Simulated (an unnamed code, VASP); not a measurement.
## Cross-check of B6P (R-3m) between VASP and the unnamed code

One calculation is typed for both programs; each brings its own data sets. How far apart do they land? The cell is taken from a series of runs on this material, whose earlier steps may have relaxed, scaled, displaced or heated it; both programs get it as it stands.

Program: the unnamed code. Level of theory: plane waves, with VASP 6.6.1 beside it; r2SCAN. Results are calculated unless marked as measured.

## 1. The starting structure

The structure is trigonal, space group R-3m (No. 166). The conventional cell has a = 5.979 Å, b = 5.979 Å, c = 11.828 Å, α = 90.00°, β = 90.00°, γ = 120.00°. B has 5 B at 1.75 to 1.80 Å and 1 P at 1.91 Å nearest. Nearest to B lie 6 B at 1.74 to 1.88 Å. Nearest to P lie 3 B at 1.91 Å and 1 P at 2.24 Å. Farther neighbours are not listed.

## 2. VASP: relaxation of cell and atoms, r2SCAN

The relaxed volume is the usual yardstick between codes: in a stiff, nearly cubic crystal its relative difference is about their pressure difference at one cell divided by the bulk modulus.

Lines of VASP's logs that name or quote its potential files are left out.

Input file INCAR:

```
SYSTEM = B6P
PREC = Accurate
ENCUT = 550
EDIFF = 1E-07
NELM = 120
ISMEAR = -1
SIGMA = 0.01
LREAL = .FALSE.
ALGO = Normal
METAGGA = R2SCAN
LASPH = .TRUE.
NBANDS = 37
LORBIT = 11
LWAVE = .FALSE.
LCHARG = .FALSE.
ISIF = 3
IBRION = 2
NSW = 80
EDIFFG = -0.005
GGA_COMPAT = .FALSE.
NELMIN = 4
EFERMI = MIDGAP
LMIXTAU = .TRUE.
KPAR = 4
```

Input file POSCAR:

```
B6P
1.0
    2.9896830000      1.7260940000      3.9425520000
   -2.9896830000      1.7260940000      3.9425520000
    0.0000000000     -3.4521890000      3.9425520000
B P
12 2
Direct
    0.1840465875      0.7173268495      0.1840464701
    0.1840465875      0.1840465875      0.7173267321
    0.7173268495      0.1840465875      0.1840464701
    0.2826733853      0.8159536473      0.8159535299
    0.8159536473      0.2826733853      0.8159535299
    0.8159536473      0.8159536473      0.2826732679
    0.0128178203      0.3265598127      0.0128177029
    0.0128178203      0.0128178203      0.3265596953
    0.3265598127      0.0128178203      0.0128177029
    0.6734404221      0.9871824145      0.9871822971
    0.9871824145      0.6734404221      0.9871822971
    0.9871824145      0.9871824145      0.6734403047
    0.4052544213      0.4052544213      0.4052543040
    0.5947458134      0.5947458134      0.5947456961
```

Input file KPOINTS:

```
Automatic mesh
0
Gamma
6 6 6
0 0 0
```

The projector-augmented-wave data sets are B and P (PBE family, release 64).

The run is started by

```bash
> mpirun -np 4 vasp_std
```

Numbers of over 12 decimals in the logs are rounded to 6 here.

What it wrote:

```text
[banner, memory and clock lines left out]
running    4 mpi-ranks, on    1 nodes
 distrk:  each k-point on    1 cores,    4 groups
 distr:  one band on    1 cores,    1 groups

 POSCAR found type information on POSCAR B P
 POSCAR found :  2 types and      14 ions
|                                                                             |
|               ----> ADVICE to this user running VASP <----                  |
|                                                                             |
|     You enforced a specific xc type in the INCAR file but a different       |
|     [... a line on the potential file left out ...]
|     I HOPE YOU KNOW WHAT YOU ARE DOING!                                     |
|                                                                             |

 LDA part: xc-table for (None), standard interpolation
 POSCAR, INCAR and KPOINTS ok, starting setup
 FFT: planning ... GRIDC
 FFT: planning ... GRID_SOFT
 FFT: planning ... GRID
 WAVECAR not read
 entering main loop
       N       E                     dE             d eps       ncg     rms          rms(c)
DAV:   1     0.103618779773E+03    0.10362E+03   -0.22220E+04  2368   0.121E+03
DAV:   2    -0.114916066836E+03   -0.21853E+03   -0.20479E+03  3071   0.231E+02
DAV:   3    -0.124111234540E+03   -0.91952E+01   -0.91117E+01  3144   0.427E+01
DAV:   4    -0.124199880334E+03   -0.88646E-01   -0.88495E-01  3064   0.462E+00
DAV:   5    -0.124200988423E+03   -0.11081E-02   -0.11078E-02  3097   0.495E-01    0.159E+01
DAV:   6    -0.111068288057E+03    0.13133E+02   -0.75717E+00  2834   0.154E+01    0.104E+01
DAV:   7    -0.110112235611E+03    0.95605E+00   -0.29893E+00  3243   0.889E+00    0.337E+00
DAV:   8    -0.111056320177E+03   -0.94408E+00   -0.17177E+00  2627   0.691E+00    0.162E+00
DAV:   9    -0.110638190954E+03    0.41813E+00   -0.49155E-01  2593   0.425E+00    0.119E+00
DAV:  10    -0.110733679687E+03   -0.95489E-01   -0.10380E-01  2690   0.188E+00    0.277E-01
DAV:  11    -0.110680775163E+03    0.52905E-01   -0.33877E-02  2648   0.131E+00    0.107E-01
DAV:  12    -0.110702669535E+03   -0.21894E-01   -0.86419E-03  2626   0.674E-01    0.928E-02
DAV:  13    -0.110700185852E+03    0.24837E-02   -0.11252E-03  2770   0.261E-01    0.594E-02
DAV:  14    -0.110700767165E+03   -0.58131E-03   -0.63733E-04  2649   0.196E-01    0.306E-02
DAV:  15    -0.110700769060E+03   -0.18949E-05   -0.77172E-05  2716   0.707E-02    0.128E-02
DAV:  16    -0.110700778254E+03   -0.91936E-05   -0.15089E-05  2795   0.256E-02    0.542E-03
DAV:  17    -0.110700779876E+03   -0.16227E-05   -0.15053E-06  2854   0.924E-03    0.358E-03
DAV:  18    -0.110700780270E+03   -0.39374E-06   -0.26438E-06  2636   0.988E-03    0.115E-03
DAV:  19    -0.110700780414E+03   -0.14337E-06   -0.19791E-07  2217   0.320E-03    0.382E-04
DAV:  20    -0.110700780394E+03    0.19169E-07   -0.52373E-08  1618   0.136E-03
   1 F= -.11070078E+03 E0= -.11070078E+03  d E =-.110701E+03
 curvature:   0.00 expect dE= 0.000E+00 dE for cont linesearch  0.000E+00
 trial: gam= 0.00000 g(F)=  0.472E-04 g(S)=  0.830E-04 ort = 0.000E+00 (trialstep = 0.100E+01)
 search vector abs. value=  0.130E-03
 bond charge predicted
       N       E                     dE             d eps       ncg     rms          rms(c)
DAV:   1    -0.110700819389E+03   -0.38976E-04   -0.29104E-03  2628   0.276E-01    0.379E-02
DAV:   2    -0.110700828591E+03   -0.92018E-05   -0.10472E-04  2993   0.510E-02    0.210E-02
DAV:   3    -0.110700824677E+03    0.39143E-05   -0.13632E-05  2816   0.186E-02    0.363E-03
DAV:   4    -0.110700827440E+03   -0.27636E-05   -0.43287E-06  2653   0.120E-02    0.266E-03
DAV:   5    -0.110700828312E+03   -0.87108E-06   -0.11861E-06  2639   0.625E-03    0.223E-03
DAV:   6    -0.110700828863E+03   -0.55143E-06   -0.18365E-07  1962   0.253E-03    0.118E-03
DAV:   7    -0.110700828945E+03   -0.82008E-07   -0.94155E-08  1559   0.190E-03
   2 F= -.11070083E+03 E0= -.11070083E+03  d E =-.485506E-04
 trial-energy change:   -0.000049  1 .order   -0.000043   -0.000130    0.000044
 step:   0.7797(harm=  0.7476)  dis= 0.00038  next Energy=  -110.700834 (dE=-0.533E-04)
 bond charge predicted
       N       E                     dE             d eps       ncg     rms          rms(c)
DAV:   1    -0.110700834566E+03   -0.57027E-05   -0.14076E-04  2636   0.607E-02    0.868E-03
DAV:   2    -0.110700834571E+03   -0.56225E-08   -0.52347E-06  2975   0.115E-02    0.479E-03
DAV:   3    -0.110700833678E+03    0.89301E-06   -0.62852E-07  2778   0.393E-03    0.820E-04
DAV:   4    -0.110700833535E+03    0.14324E-06   -0.17969E-07  1788   0.244E-03    0.571E-04
DAV:   5    -0.110700833457E+03    0.78321E-07   -0.59053E-08  1439   0.150E-03
   3 F= -.11070083E+03 E0= -.11070083E+03  d E =-.530624E-04
 curvature:  -0.37 expect dE=-0.504E-05 dE for cont linesearch -0.126E-06
 trial: gam= 0.15638 g(F)=  0.828E-05 g(S)=  0.541E-05 ort =-0.667E-05 (trialstep = 0.956E+00)
 search vector abs. value=  0.148E-04
 reached required accuracy - stopping structural energy minimisation
```

OUTCAR, selected parts (step 2):

```text
ion  position               nearest neighbor table
   1  0.184  0.717  0.184-   6 1.75   4 1.75   9 1.77   8 1.77  11 1.80  13 1.91
   2  0.184  0.184  0.717-   4 1.75   5 1.75   7 1.77   9 1.77  12 1.80  13 1.91
   3  0.717  0.184  0.184-   6 1.75   5 1.75   7 1.77   8 1.77  10 1.80  13 1.91
   4  0.283  0.816  0.816-   2 1.75   1 1.75  11 1.77  12 1.77   9 1.80  14 1.91
   5  0.816  0.283  0.816-   2 1.75   3 1.75  10 1.77  12 1.77   7 1.80  14 1.91
   6  0.816  0.816  0.283-   1 1.75   3 1.75  10 1.77  11 1.77   8 1.80  14 1.91
   7  0.013  0.327  0.013-  11 1.74   3 1.77   2 1.77   5 1.80   9 1.88   8 1.88
   8  0.013  0.013  0.327-  12 1.74   3 1.77   1 1.77   6 1.80   9 1.88   7 1.88
   9  0.327  0.013  0.013-  10 1.74   1 1.77   2 1.77   4 1.80   7 1.88   8 1.88
  10  0.673  0.987  0.987-   9 1.74   5 1.77   6 1.77   3 1.80  11 1.88  12 1.88
  11  0.987  0.673  0.987-   7 1.74   4 1.77   6 1.77   1 1.80  10 1.88  12 1.88
  12  0.987  0.987  0.673-   8 1.74   5 1.77   4 1.77   2 1.80  10 1.88  11 1.88
  13  0.405  0.405  0.405-   2 1.91   1 1.91   3 1.91  14 2.24
  14  0.595  0.595  0.595-   6 1.91   5 1.91   4 1.91  13 2.24

  LATTYP: Found a trigonal (rhomboedric) cell.
 ALAT       =     5.2403550653
 COS(alpha) =     0.3490331822

 Subroutine GETGRP returns: Found 12 space group operations
 (whereof 12 operations were pure point group operations)

The static configuration has the point symmetry D_3d.

 Found     32 irreducible k-points:

   k-points           NKPTS =     32   k-points in BZ     NKDIM =     32   number of bands    NBANDS=     37

   dimension x,y,z NGX =    40 NGY =   40 NGZ =   40
   dimension x,y,z NGXF=    80 NGYF=   80 NGZF=   80

   ENCUT  =  550.0 eV  40.42 Ry    6.36 a.u.  10.02 10.02 10.02*2*pi/ulx,y,z

   NELECT =      46.0000    total number of electrons

 k-points in reciprocal lattice and weights: Automatic mesh
   0.00000000  0.00000000  0.00000000       0.005
   0.16666667  0.00000000  0.00000000       0.028
   0.33333333  0.00000000  0.00000000       0.028
   0.50000000  0.00000000  0.00000000       0.014
   0.16666667  0.16666667  0.00000000       0.028
   0.33333333  0.16666667  0.00000000       0.056
   0.50000000  0.16666667  0.00000000       0.056
  -0.33333333  0.16666667 -0.00000000       0.056
  -0.16666667  0.16666667  0.00000000       0.028
[...]
-0.33333333  0.50000000  0.33333333       0.028
   0.50000000  0.50000000  0.50000000       0.005

 average (electrostatic) potential at core
       1 -27.2851       2 -27.2851       3 -27.2851       4 -27.2851       5 -27.2851
       6 -27.2851       7 -26.8836       8 -26.8836       9 -26.8836      10 -26.8836
      11 -26.8836      12 -26.8836      13 -85.9138      14 -85.9138

 E-fermi :   6.4156

 k-point     1 :       0.0000    0.0000    0.0000
  band No.  band energies     occupation
    ...
     19       3.5675      2.00000
     20       4.6120      2.00000
     21       4.6120      2.00000
     22       5.0089      2.00000
     23       5.0089      2.00000
     24       9.7557      0.00000
     25       9.8379      0.00000
     26       9.8379      0.00000
     27      10.0321      0.00000
     28      10.9171      0.00000
    ...

 k-point     2 :       0.1667    0.0000    0.0000
  band No.  band energies     occupation
    ...
     19       3.8929      2.00000
     20       4.1667      2.00000
     21       4.4257      2.00000
     22       4.5965      2.00000
     23       5.0315      2.00000
     24       9.2905      0.00000
     25       9.8039      0.00000
     26      10.2774      0.00000
     27      10.3568      0.00000
     28      11.0504      0.00000
    ...

 k-point     3 :       0.3333    0.0000    0.0000
  band No.  band energies     occupation
    ...
     19       3.2077      2.00000
     20       3.2107      2.00000
     21       3.8600      2.00000
     22       4.1691      2.00000
     23       5.0308      2.00000
     24       8.3916      0.00000
     25       9.6951      0.00000
     26       9.8101      0.00000
     27      10.3766      0.00000
     28      11.5885      0.00000
    ...

  Total        0.0130996      0.0130996      0.0350431      0.0000000     -0.0000000      0.0000000
  in kB        0.1720470      0.1720470      0.4602485      0.0000000     -0.0000000      0.0000000
  external PRESSURE =       0.2681142 kB  Pullay stress =       0.0000000 kB

  energy-cutoff  :      550.00
  volume of cell :      121.99
      direct lattice vectors                 reciprocal lattice vectors
     2.988838233  1.725606274  3.942082776     0.167289081  0.096584393  0.084557678
    -2.988838233  1.725606274  3.942082776    -0.167289081  0.096584393  0.084557678
     0.000000000 -3.451213547  3.942082776     0.000000000 -0.193168786  0.084557653

 POSITION                                       TOTAL-FORCE (eV/Angst)
 -----------------------------------------------------------------------------------
     -1.59363      0.92008      4.27877         0.002235     -0.001290     -0.000511
      0.00000     -1.84017      4.27877        -0.000000      0.002581     -0.000511
      1.59363      0.92008      4.27877        -0.002235     -0.001290     -0.000511
     -1.59363     -0.92008      7.54748         0.002235      0.001290      0.000511
      1.59363     -0.92008      7.54748        -0.002235      0.001290      0.000511
      0.00000      1.84017      7.54748        -0.000000     -0.002581      0.000511
     -0.93799      0.54155      1.38841         0.000223     -0.000129     -0.004193
      0.00000     -1.08309      1.38841        -0.000000      0.000258     -0.004193
      0.93799      0.54155      1.38841        -0.000223     -0.000129     -0.004193
     -0.93799     -0.54155     10.43785         0.000223      0.000129      0.004193
      0.93799     -0.54155     10.43785        -0.000223      0.000129      0.004193
      0.00000      1.08309     10.43785        -0.000000     -0.000258      0.004193
      0.00000     -0.00000      4.79302        -0.000000     -0.000000      0.003482
      0.00000     -0.00000      7.03323        -0.000000      0.000000     -0.003482
 -----------------------------------------------------------------------------------
    total drift:                                0.000000     -0.000540     -0.001356

  FREE ENERGIE OF THE ION-ELECTRON SYSTEM (eV)
  ---------------------------------------------------
  free  energy   TOTEN  =      -110.7008334567 eV

  energy  without entropy=     -110.7008334567  energy(sigma->0) =     -110.70083346

 reached required accuracy - stopping structural energy minimisation

 total charge
# of ion       s       p       d       tot
------------------------------------------
    1        0.701   1.403   0.000   2.104
    2        0.701   1.403   0.000   2.104
    3        0.701   1.403   0.000   2.104
    4        0.701   1.403   0.000   2.104
    5        0.701   1.403   0.000   2.104
    6        0.701   1.403   0.000   2.104
    7        0.693   1.305   0.000   1.999
    8        0.693   1.305   0.000   1.999
    9        0.693   1.305   0.000   1.999
   10        0.693   1.305   0.000   1.999
   11        0.693   1.305   0.000   1.999
   12        0.693   1.305   0.000   1.999
   13        0.989   1.603   0.000   2.592
   14        0.989   1.603   0.000   2.592
--------------------------------------------------
tot         10.344  19.457   0.000  29.801

[... 3 further parts left out ...]
```

CONTCAR:

```
B6P
   1.00000000000000
     2.9888382329094751    1.7256062735856363    3.9420827757440180
    -2.9888382329094751    1.7256062735856363    3.9420827757440180
     0.0000000000000000   -3.4512135467696963    3.9420827756919117
  B               P
    12     2
Direct
     0.1840709028072154    0.7172656056657444    0.1840707854072163
     0.1840709028072153    0.1840709028072153    0.7172654882657459
     0.7172656056657444    0.1840709028072154    0.1840707854072163
     0.2827346291342537    0.8159293319927826    0.8159292145927838
     0.8159293319927826    0.2827346291342537    0.8159292145927838
     0.8159293319927827    0.8159293319927827    0.2827345117342541
     0.0127904455573478    0.3266201297928377    0.0127903281573490
     0.0127904455573479    0.0127904455573479    0.3266200123928382
     0.3266201297928377    0.0127904455573478    0.0127903281573490
     0.6733801050071604    0.9872097892426502    0.9872096718426510
     0.9872097892426502    0.6733801050071604    0.9872096718426510
     0.9872097892426501    0.9872097892426501    0.6733799876071618
     0.4052868297535049    0.4052868297535049    0.4052867124535067
     0.5947134049464985    0.5947134049464985    0.5947132876464950
```

The run keeps the 12 symmetry operations of its start, so it cannot find a distortion of lower symmetry.

[end of part 1 of 2]

[Lines on the potential files, build, host, timing and source positions are cut from VASP's logs without a mark.]

[Logs are printed without paths, hosts, clocks, repeated set-up lines and the standing remarks that a program may print on its own settings, such as how far it seeks lower states.]

[Hosts, paths, dates, database ids (printed as entryN), source tags and the programs' standing remarks are cut or masked in the printed files.]

[VASP runs that did not converge can be left out without a line of their own.]
